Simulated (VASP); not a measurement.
# Cu3H3Pd (Pm-3m) in VASP: single point with r2SCAN

Aim: the single point of Cu3H3Pd with r2SCAN.

All numbers are computed with VASP 6.6.1; they aren't measurements. Logs are shortened: lines on timing, memory, paths and dates and some standing lists are left out, and cuts for length are marked.

### Step 1. The cell of the first run

The structure is cubic, space group Pm-3m (No. 221). The conventional cell has a = 3.876 Å, b = 3.876 Å, c = 3.876 Å, α = 90.00°, β = 90.00°, γ = 90.00°. Cu (site symmetry 4/mmm) has 4 H at 1.94 Å within 2.6 Å. Within 2.6 Å of Pd (site symmetry m-3m) lie 6 H at 1.94 Å. Within 2.6 Å of H (site symmetry 4/mmm) lie 4 Cu at 1.94 Å and 2 Pd at 1.94 Å.

### Step 2. Single point, r2SCAN

Input file POSCAR:

```
Cu3H3Pd
1.0
    3.8759926566      0.0000000000      0.0000000000
    0.0000000000      3.8759926566      0.0000000000
    0.0000000000      0.0000000000      3.8759926566
Cu Pd H
3 1 3
Direct
    0.0000000000      0.5000000000      0.5000000000
    0.5000000000      1.0000000000      0.5000000000
    0.5000000000      0.5000000000      1.0000000000
    1.0000000000      1.0000000000      1.0000000000
    0.0000000000      0.0000000000      0.5000000000
    0.5000000000      0.0000000000      0.0000000000
    0.0000000000      0.5000000000      0.0000000000
```

Input file INCAR.step1:

```
PREC     = Accurate       # precision mode
ENCUT    = 520            # plane-wave cutoff, eV
ISMEAR   = 0              # smearing method
SIGMA    = 0.1            # smearing width, eV
LREAL    = False          # projectors in reciprocal space
LASPH    = True           # aspherical terms in the spheres
NELM     = 80             # most SCF steps
NBANDS   = 32             # bands
GGA      = PE             # functional
ALGO     = Normal         # electronic algorithm
EDIFF    = 1E-4           # SCF threshold, eV
LWAVE    = True           # write WAVECAR
LCHARG   = False          # write CHGCAR
```

Input file INCAR.step2:

```
PREC     = Accurate       # precision mode
ENCUT    = 520            # plane-wave cutoff, eV
EDIFF    = 1E-6           # SCF threshold, eV
ISMEAR   = 0              # smearing method
SIGMA    = 0.1            # smearing width, eV
LREAL    = False          # projectors in reciprocal space
LASPH    = True           # aspherical terms in the spheres
NELM     = 80             # most SCF steps
ALGO     = Normal         # electronic algorithm
ISIF     = 2              # what is computed and relaxed
LWAVE    = False          # write WAVECAR
LCHARG   = False          # write CHGCAR
METAGGA  = R2SCAN         # meta-GGA
LMIXTAU  = True         
NBANDS   = 32             # bands
ISTART   = 1
```

Input file KPOINTS:

```
regular mesh
0
Gamma
  8 8 8
```

Potentials or basis: VASP PAW PBE potentials, release 64 (Cu, Pd, H).

Command:

```
cat potpaw_PBE.64/Cu/POTCAR potpaw_PBE.64/Pd/POTCAR potpaw_PBE.64/H/POTCAR > POTCAR
cp INCAR.step1 INCAR
mpirun -np 1 vasp_std > vasp.out
cp INCAR.step2 INCAR
mpirun -np 1 vasp_std > vasp.out
```

OUTCAR:

```text
PREC = Accurate
   ENCUT = 520
   EDIFF = 1E-6
   ISMEAR = 0
   LREAL = False
   LASPH = True
   NELM = 80
   ISIF = 2
   METAGGA = R2SCAN
   ISTART = 1

 ion  position               nearest neighbor table
   1  0.000  0.500  0.500-   2 2.74   3 2.74   4 2.74   3 2.74   4 2.74   2 2.74   4 2.74   4 2.74
                             2 2.74   3 2.74   3 2.74   2 2.74
   2  0.500  0.000  0.500-   1 2.74   3 2.74   4 2.74   3 2.74   4 2.74   1 2.74   3 2.74   3 2.74
                             1 2.74   4 2.74   4 2.74   1 2.74
   3  0.500  0.500  0.000-   1 2.74   2 2.74   4 2.74   1 2.74   2 2.74   2 2.74   4 2.74   2 2.74
                             1 2.74   4 2.74   1 2.74   4 2.74
   4  0.000  0.000  0.000-   5 1.94   6 1.94   7 1.94   5 1.94   7 1.94   6 1.94   1 2.74   2 2.74
                             1 2.74   1 2.74   3 2.74   2 2.74   1 2.74   2 2.74   3 2.74   3 2.74
   5  0.000  0.000  0.500-   4 1.94   4 1.94
   6  0.500  0.000  0.000-   4 1.94   4 1.94
   7  0.000  0.500  0.000-   4 1.94   4 1.94

  LATTYP: Found a simple cubic cell.
 ALAT       =     3.8759926566

  Lattice vectors:

 A1 = (   3.8759926566,   0.0000000000,   0.0000000000)
 A2 = (   0.0000000000,   3.8759926566,   0.0000000000)
 A3 = (   0.0000000000,   0.0000000000,   3.8759926566)

Analysis of symmetry for initial positions (statically):
=====================================================================
 Subroutine PRICEL returns:
 Original cell was already a primitive cell.

 Routine SETGRP: Setting up the symmetry group for a
 simple cubic supercell.

 Subroutine GETGRP returns: Found 48 space group operations
 (whereof 48 operations were pure point group operations)
 out of a pool of 48 trial point group operations.

The static configuration has the point symmetry O_h .

Analysis of symmetry for dynamics (positions and initial velocities):
=====================================================================
 Subroutine PRICEL returns:
 Original cell was already a primitive cell.

 Routine SETGRP: Setting up the symmetry group for a
 simple cubic supercell.

 Subroutine GETGRP returns: Found 48 space group operations
 (whereof 48 operations were pure point group operations)
 out of a pool of 48 trial point group operations.

The dynamic configuration has the point symmetry O_h .

 Subroutine INISYM returns: Found 48 space group operations
 (whereof 48 operations are pure point group operations),
 and found     1 'primitive' translations

----------------------------------------------------------------------------------------

                                     Primitive cell

  volume of cell :      58.2303

  direct lattice vectors                    reciprocal lattice vectors
     3.875992657  0.000000000  0.000000000     0.257998425  0.000000000  0.000000000
     0.000000000  3.875992657  0.000000000     0.000000000  0.257998425  0.000000000
     0.000000000  0.000000000  3.875992657     0.000000000  0.000000000  0.257998425

  length of vectors
     3.875992657  3.875992657  3.875992657     0.257998425  0.257998425  0.257998425

  position of ions in fractional coordinates (direct lattice)
     0.000000000  0.500000000  0.500000000
     0.500000000  0.000000000  0.500000000
     0.500000000  0.500000000  0.000000000
     0.000000000  0.000000000  0.000000000
     0.000000000  0.000000000  0.500000000
     0.500000000  0.000000000  0.000000000
     0.000000000  0.500000000  0.000000000

  ion indices of the primitive-cell ions
   primitive index   ion index
                 1           1
                 2           2
                 3           3
                 4           4
                 5           5
                 6           6
                 7           7

----------------------------------------------------------------------------------------

 KPOINTS: regular mesh

Automatic generation of k-mesh.
 Grid dimensions read from file:
 generate k-points for:    8    8    8

 Generating k-lattice:

  Cartesian coordinates                     Fractional coordinates (reciprocal lattice)
     0.032249803  0.000000000  0.000000000     0.125000000  0.000000000  0.000000000
     0.000000000  0.032249803  0.000000000     0.000000000  0.125000000  0.000000000
     0.000000000  0.000000000  0.032249803     0.000000000  0.000000000  0.125000000

  Length of vectors
     0.032249803  0.032249803  0.032249803

  Shift w.r.t. Gamma in fractional coordinates (k-lattice)
     0.000000000  0.000000000  0.000000000

 Subroutine IBZKPT returns following result:
 ===========================================

 Found     35 irreducible k-points:

 Following reciprocal coordinates:
            Coordinates               Weight
  0.000000  0.000000  0.000000      1.000000
  0.125000  0.000000  0.000000      6.000000
  0.250000  0.000000  0.000000      6.000000
  0.375000  0.000000  0.000000      6.000000
  0.500000  0.000000  0.000000      3.000000
  0.125000  0.125000  0.000000     12.000000
[... 16 lines left out ...]
  0.375000  0.375000  0.125000     24.000000
  0.500000  0.375000  0.125000     24.000000
 [... further k-points ...]
   k-points           NKPTS =     35   k-points in BZ     NKDIM =     35   number of bands    NBANDS=     32
   number of dos      NEDOS =    301   number of ions     NIONS =      7
   total plane-waves  NPLWV =  27000
   dimension x,y,z NGX =    30 NGY =   30 NGZ =   30
   dimension x,y,z NGXF=    60 NGYF=   60 NGZF=   60
   ions per type =               3   1   3
   NGX,Y,Z   is equivalent  to a cutoff of  12.87, 12.87, 12.87 a.u.
   NGXF,Y,Z  is equivalent  to a cutoff of  25.73, 25.73, 25.73 a.u.
 SYSTEM =  unknown system
   PREC   = accura    normal or accurate (medium, high low for compatibility)
   ISTART =      1    job   : 0-new  1-cont  2-samecut
   ICHARG =      0    charge: 1-file 2-atom 10-const
   ISPIN  =      1    spin polarized calculation?
   LNONCOLLINEAR =      F non collinear calculations
   LSORBIT =      F    spin-orbit coupling
   LASPH  =      T    aspherical Exc in radial PAW
   ENCUT  =  520.0 eV  38.22 Ry    6.18 a.u.   7.21  7.21  7.21*2*pi/ulx,y,z
   NELM   =     80;   NELMIN=  2; NELMDL=  0     # of ELM steps
   EDIFF  = 0.1E-05   stopping-criterion for ELM
   LREAL  =      F    real-space projection
   EDIFFG = 0.1E-04   stopping-criterion for IOM
   NSW    =      0    number of steps for IOM
   IBRION =     -1    ionic relax: 0-MD 1-quasi-New 2-CG
   NFREE  =      0    steps in history (QN), initial steepest desc. (CG)
   ISIF   =      2    stress and relaxation
   ISYM   =      2    0-nonsym 1-usesym 2-fastsym
   POTIM  = 0.5000    time-step for ionic-motion
   TEBEG  =    0.0;   TEEND  =   0.0 temperature during run
   PSTRESS=    0.0 pullay stress
   NELECT =      46.0000    total number of electrons
   NUPDOWN=      -1.0000    fix difference up-down
   EMIN   =  10.00;   EMAX   =-10.00  energy-range for DOS
   EFERMI =   0.00;   METHOD = LEGACY
   ISMEAR =     0;   SIGMA  =   0.10  broadening in eV -4-tet -1-fermi 0-gaus
   EFERMI_NEDOS =   21; number of points for ismear=-14 and -15
   IALGO  =     38    algorithm
   IMIX   =      4    mixing-type and parameters
     AMIX     =   0.40;   BMIX     =  1.00
     AMIX_MAG =   1.60;   BMIX_MAG =  1.00
  volume/ion in A,a.u.               =       8.32        56.14
  Fermi-wavevector in a.u.,A,eV,Ry     =   1.513368  2.859851 31.161181  2.290282
  Thomas-Fermi vector in A             =   2.623168
   LORBIT       =      0    0 simple, 1 ext, 2 COOP (PROOUT), +10 PAW based schemes
   METAGGA = R2SCAN    functional components
   LHFCALC =     F    Hartree Fock is set to
   AEXX    =    0.0000 exact exchange contribution
   IVDW    =     0    specifies the selected vdW correction
   LEPSILON=     F    determine dielectric tensor
   LRPA    =     F    only Hartree local field effects (RPA)
 non-spin polarized calculation
 Gauss-broadening in eV      SIGMA  =   0.10
  energy-cutoff  :      520.00
  volume of cell :       58.23
 maximum number of plane-waves:      1596
 NGX is ok and might be reduce to    30
   NGX = 15   NGY = 15   NGZ = 15

 number of electron      45.9999943 magnetization

 Free energy of the ion-electron system (eV)
  ---------------------------------------------------
  ext. energy  EPLUGINS =         0.00000000
  ---------------------------------------------------
  free energy    TOTEN  =       -64.94516820 eV

  energy without entropy =      -64.93787098  energy(sigma->0) =      -64.94151959

 E-fermi :   8.3008     XC(G=0): -13.5784

 val. band max:        8.2331690821   @ k =   0.2500   0.2500   0.2500
 cond. band min:       8.3042758777   @ k =   0.3750   0.2500   0.2500
 fundamental gap:      0.0711067956
 Fermi energy:         8.3007780021

 k-point     1 :       0.0000    0.0000    0.0000
  band No.  band energies     occupation
      1      -3.9161      2.00000
      2      -0.9133      2.00000
      3      -0.9133      2.00000
      4       3.0345      2.00000
      5       3.0345      2.00000
      6       3.0345      2.00000
[... 24 lines left out ...]
     31      19.2723      0.00000
     32      19.2723      0.00000

 k-point     2 :       0.1250    0.0000    0.0000
  band No.  band energies     occupation
      1      -3.7578      2.00000
      2      -0.8643      2.00000
      3      -0.8393      2.00000
      4       3.0779      2.00000
      5       3.0812      2.00000
      6       3.0812      2.00000
[... 24 lines left out ...]
     31      18.0780      0.00000
     32      19.4121      0.00000

 k-point     3 :       0.2500    0.0000    0.0000
  band No.  band energies     occupation
      1      -3.3095      2.00000
      2      -0.7959      2.00000
      3      -0.6494      2.00000
      4       3.1969      2.00000
      5       3.2107      2.00000
      6       3.2209      2.00000
[... 24 lines left out ...]
     31      17.1495      0.00000
     32      19.6047      0.00000

 k-point     4 :       0.3750    0.0000    0.0000
  band No.  band energies     occupation
      1      -2.6821      2.00000
      2      -0.9057      2.00000
      3      -0.4403      2.00000
      4       3.3072      2.00000
      5       3.3495      2.00000
      6       3.4403      2.00000
[... 24 lines left out ...]
     31      17.4690      0.00000
     32      20.6602      0.00000

 k-point     5 :       0.5000    0.0000    0.0000
  band No.  band energies     occupation
      1      -2.2728      2.00000
      2      -1.1129      2.00000
      3      -0.3467      2.00000
      4       3.3582      2.00000
      5       3.4324      2.00000
      6       3.6064      2.00000
[... 584 lines left out ...]
     31      18.2769      0.00000
     32      19.4775      0.00000

 k-point    22 :       0.5000    0.2500    0.1250
  band No.  band energies     occupation
      1      -1.4976      2.00000
      2      -0.5546      2.00000
      3       0.0190      2.00000
      4       2.8228      2.00000
      5       3.2935      2.00000
      6       3.3940      2.00000
[... 24 lines left out ...]
     31      18.3604      0.00000
     32      19.7530      0.00000

 k-point    23 :       0.3750    0.3750    0.1250
  band No.  band energies     occupation
      1      -1.2958      2.00000
      2      -0.0471      2.00000
      3       0.0032      2.00000
      4       2.5044      2.00000
      5       3.2770      2.00000
      6       3.3343      2.00000
[... 24 lines left out ...]
     31      18.9463      0.00000
     32      20.2298      0.00000

 k-point    24 :       0.5000    0.3750    0.1250
  band No.  band energies     occupation
      1      -0.8812      2.00000
      2      -0.1281      2.00000
      3       0.1606      2.00000
      4       2.3276      2.00000
      5       3.3058      2.00000
      6       3.3098      2.00000
[... 24 lines left out ...]
     31      19.1136      0.00000
     32      19.3487      0.00000

 [... further k-points ...]

------------------------ aborting loop because EDIFF is reached ----------------------------------------

  FORCE on cell =-STRESS in cart. coord.  units (eV):
  Direction    XX          YY          ZZ          XY          YZ          ZX
  --------------------------------------------------------------------------------------
  -------------------------------------------------------------------------------------
  Total        0.2047574      0.2047574      0.2047574      0.0000000     -0.0000000      0.0000000
  in kB        5.6337998      5.6337998      5.6337998      0.0000000     -0.0000000      0.0000000
  external PRESSURE =       5.6337998 kB  Pullay stress =       0.0000000 kB

 VOLUME and BASIS-vectors are now :
 -----------------------------------------------------------------------------
  energy-cutoff  :      520.00
  volume of cell :       58.23
      direct lattice vectors                 reciprocal lattice vectors
     3.875992657  0.000000000  0.000000000     0.257998425  0.000000000  0.000000000
     0.000000000  3.875992657  0.000000000     0.000000000  0.257998425  0.000000000
     0.000000000  0.000000000  3.875992657     0.000000000  0.000000000  0.257998425

 POSITION                                       TOTAL-FORCE (eV/Angst)
 -----------------------------------------------------------------------------------
      0.00000      1.93800      1.93800         0.000000      0.000000      0.000000
      1.93800      0.00000      1.93800         0.000000      0.000000      0.000000
      1.93800      1.93800      0.00000         0.000000      0.000000      0.000000
      0.00000      0.00000      0.00000         0.000000      0.000000      0.000000
      0.00000      0.00000      1.93800         0.000000      0.000000      0.000000
      1.93800      0.00000      0.00000         0.000000      0.000000      0.000000
      0.00000      1.93800      0.00000         0.000000      0.000000      0.000000
 -----------------------------------------------------------------------------------
    total drift:                                0.000000      0.000000     -0.000000

  FREE ENERGIE OF THE ION-ELECTRON SYSTEM (eV)
  ---------------------------------------------------
  free  energy   TOTEN  =       -64.9451682009 eV

  energy  without entropy=      -64.9378709771  energy(sigma->0) =      -64.94151959
```

Wall time 4.9 min (1 thread of Oxide Virtual Turin-like, shared host); peak memory 0.18 GiB.

Results:

| Item | Value |
| --- | --- |
| Free energy | -64.9452 eV |
| Pressure | 0.6 GPa |
| Band gap on the k mesh | zero (bands 23 and 24 overlap by 4.18 eV) |

Caveat: the PAW data sets were made with another functional, which shifts forces and pressure a little.

The gap in the log of VASP goes by the Fermi energy; the results here count the filled bands.